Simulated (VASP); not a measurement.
# Si (a cell with a defect) in VASP: a series of runs, part 2 of 2

VASP 6.6.1.

## Step 4: Single point, PBE, collinear spin

Contents of INCAR:

```
SYSTEM = Si
PREC = Accurate ; ENCUT = 400
EDIFF = 1E-6 ; ISMEAR = 0
SIGMA = 0.01 ; LREAL = .FALSE.
LASPH = .TRUE. ; NELM = 200
ALGO = Normal ; ISIF = 2
LWAVE = .FALSE. ; LCHARG = .FALSE.
ISPIN = 2 ; MAGMOM = 0.01 0.01 0 0 0.01 0.01 0.01 0.01 0.05 0.05 0.01 0.01 0 0.01 0.05 0.01 0.05 0.01 0 0.01 0.01 0.05 0.05 0.01 0.01 0.01 0.01 0 0 0.01
LORBIT = 11 ; NUPDOWN = 1.0
GGA = PE ; NBANDS = 85
NELECT = 119.0 ; GGA_COMPAT = .FALSE.
```

Contents of KPOINTS:

```
Automatic mesh
0
Gamma
  1 1 1
  0.25 0.25 0.25
```

Contents of POSCAR:

```
Si
1.0
   -5.4700139500      5.4700139500      5.4700139500
    5.4700139500     -5.4700139500      5.4700139500
    5.4700139500      5.4700139500     -5.4700139500
Si
30
Direct
    0.0026409590      0.0044720135      0.2520492286
    0.0026409590      0.2520492286      0.0044720135
    0.0011885679      0.5000000000      0.7480034415
    0.0011885679      0.7480034415      0.5000000000
    0.2493439889     -0.0001573664     -0.0001573664
    0.2505917304      0.2524227848      0.7479507714
    0.2505917304      0.7479507714      0.2524227848
    0.4981689455     -0.0044720135      0.7475772152
    0.5033859604      0.2564975592      0.5000000000
    0.5033859604      0.5000000000      0.2564975592
    0.4981689455      0.7475772152     -0.0044720135
    0.7495013553      0.0001573664      0.5000000000
    0.7531851264      0.2519965585      0.2519965585
    0.7495013553      0.5000000000      0.0001573664
    0.7468884012      0.7435024408      0.7435024408
    0.0004986447     -0.0001573664      0.5000000000
    0.0031115988      0.2564975592      0.2564975592
    0.0004986447      0.5000000000     -0.0001573664
   -0.0031851264      0.7480034415      0.7480034415
    0.2518310545      0.0044720135      0.2524227848
    0.2518310545      0.2524227848      0.0044720135
    0.2466140396      0.5000000000      0.7435024408
    0.2466140396      0.7435024408      0.5000000000
    0.5006560111      0.0001573664      0.0001573664
    0.4994082696      0.2520492286      0.7475772152
    0.4994082696      0.7475772152      0.2520492286
    0.7473590410     -0.0044720135      0.7479507714
    0.7488114321      0.2519965585      0.5000000000
    0.7488114321      0.5000000000      0.2519965585
    0.7473590410      0.7479507714     -0.0044720135
```

Potentials or basis: VASP PAW PBE potentials, release 64 (Si).

Launch:

```console
> cat potpaw_PBE.64/Si/POTCAR > POTCAR
> mpirun -np 1 vasp_std > vasp.out
```

OUTCAR:

```text
SYSTEM = Si
   PREC = Accurate
   ENCUT = 400
   EDIFF = 1E-6
   ISMEAR = 0
   LREAL = .FALSE.
   LASPH = .TRUE.
   NELM = 200
   ISIF = 2
   ISPIN = 2
   LORBIT = 11
   NUPDOWN = 1.0
   GGA = PE
   NELECT = 119.0

 ion  position               nearest neighbor table
   1  0.003  0.004  0.252-  20 2.36  16 2.37  17 2.37  30 2.43
   2  0.003  0.252  0.004-  21 2.36  18 2.37  17 2.37  27 2.43
   3  0.001  0.500  0.748-  22 2.34  19 2.36  28 2.36  18 2.39
   4  0.001  0.748  0.500-  23 2.34  19 2.36  29 2.36  16 2.39
   5  0.249  1.000  1.000-  20 2.37  21 2.37  24 2.38  19 2.39
   6  0.251  0.252  0.748-  25 2.36  16 2.37  22 2.37  21 2.43
   7  0.251  0.748  0.252-  26 2.36  18 2.37  23 2.37  20 2.43
   8  0.498  0.996  0.748-  27 2.36  24 2.37  23 2.37  25 2.43
[... 442 lines left out ...]
      9.57439      1.36392      1.36392         0.006263     -0.006772     -0.006772
      4.10132      4.08129     -1.33980         0.003662      0.013008      0.006458
[... 22 lines left out ...]
      0.01742      2.73943      5.45259        -0.004592      0.010205      0.004592
      5.44879      5.44232      2.73381         0.013008     -0.006458      0.003662
 -----------------------------------------------------------------------------------
    total drift:                                0.000000     -0.000000     -0.000000

  FREE ENERGIE OF THE ION-ELECTRON SYSTEM (eV)
  ---------------------------------------------------
  free  energy   TOTEN  =      -160.8195103532 eV

  energy  without entropy=     -160.8138684574  energy(sigma->0) =     -160.81668941

 total charge

# of ion       s       p       d       tot
------------------------------------------
    1        0.748   0.907   0.000   1.655
    2        0.748   0.907   0.000   1.655
    3        0.743   0.931   0.000   1.674
    4        0.743   0.931   0.000   1.674
    5        0.746   0.914   0.000   1.660
    6        0.748   0.907   0.000   1.655
[... 22 lines left out ...]
   29        0.743   0.931   0.000   1.674
   30        0.748   0.907   0.000   1.655
--------------------------------------------------
tot         22.601  26.937   0.000  49.539

 magnetization (x)

# of ion       s       p       d       tot
------------------------------------------
    1        0.001   0.004   0.000   0.005
    2        0.001   0.004   0.000   0.005
    3       -0.000   0.001   0.000   0.001
    4       -0.000   0.001   0.000   0.001
    5        0.002   0.007   0.000   0.008
    6        0.001   0.004   0.000   0.005
[... 22 lines left out ...]
   29       -0.000   0.001   0.000   0.001
   30        0.001   0.004   0.000   0.005
--------------------------------------------------
tot          0.083   0.302   0.000   0.385
```

stdout:

```text
POSCAR found type information on POSCAR Si
 POSCAR found :  1 types and      30 ions
 scaLAPACK will be used
 -----------------------------------------------------------------------------
|                                                                             |
|                                                                             |
|     You have a (more or less) 'large supercell' and for larger cells it     |
|     might be more efficient to use real-space projection operators.         |
|     Therefore, try LREAL= Auto in the INCAR file.                           |
|     Mind: For very accurate calculation, you might also keep the            |
|     reciprocal projection scheme (i.e. LREAL=.FALSE.).                      |
|                                                                             |
 -----------------------------------------------------------------------------

 LDA part: xc-table for (Slater+PW92), standard interpolation
 POSCAR, INCAR and KPOINTS ok, starting setup
 FFT: planning ... GRIDC
 FFT: planning ... GRID_SOFT
 FFT: planning ... GRID
 WAVECAR not read
 entering main loop
 the old and the new charge density differ
 old charge density:   120.00000 new  119.00000
    0.178E+01
```

It took 4.7 min on 1 thread of Intel Xeon (Emerald Rapids), shared host; peak memory 0.74 GiB.

Results:

- Free energy: -160.8195 eV
- Largest force: 0.015 eV/Å
- Net moment: 1.00 μB per cell
- Site moments: Si +0.01, +0.00, +0.05 (each value once) μB
- Valence electrons inside the program's atomic spheres: Si 1.66, 1.67, 1.61 (each value once)

Forces in eV/Å, atoms in the order of the input:
```
Si  -0.013 -0.004  0.006
Si  -0.013  0.006 -0.004
Si   0.005 -0.010 -0.005
Si   0.005 -0.005 -0.010
Si   0.006 -0.007 -0.007
Si   0.004  0.013  0.006
Si   0.004  0.006  0.013
Si  -0.006 -0.004  0.013
Si  -0.001  0.001  0.003
Si  -0.001  0.003  0.001
Si  -0.006  0.013 -0.004
Si   0.007 -0.007 -0.006
Si   0.010 -0.005 -0.005
Si   0.007 -0.006 -0.007
Si  -0.003  0.001  0.001
Si  -0.007  0.007  0.006
Si   0.003 -0.001 -0.001
Si  -0.007  0.006  0.007
Si  -0.010  0.005  0.005
Si   0.006  0.004 -0.013
Si   0.006 -0.013  0.004
Si   0.001 -0.003 -0.001
Si   0.001 -0.001 -0.003
Si  -0.006  0.007  0.007
Si  -0.004 -0.006 -0.013
Si  -0.004 -0.013 -0.006
Si   0.013  0.004 -0.006
Si  -0.005  0.005  0.010
Si  -0.005  0.010  0.005
Si   0.013 -0.006  0.004
```

Caveat: the k points lie up to 0.81 Å⁻¹ apart, too coarse for converged energies, forces and pressures; the cell carries a net charge on a neutralising background, which shifts energy and pressure; the total moment is fixed, so each spin has its own Fermi level and the state may be an excited one.
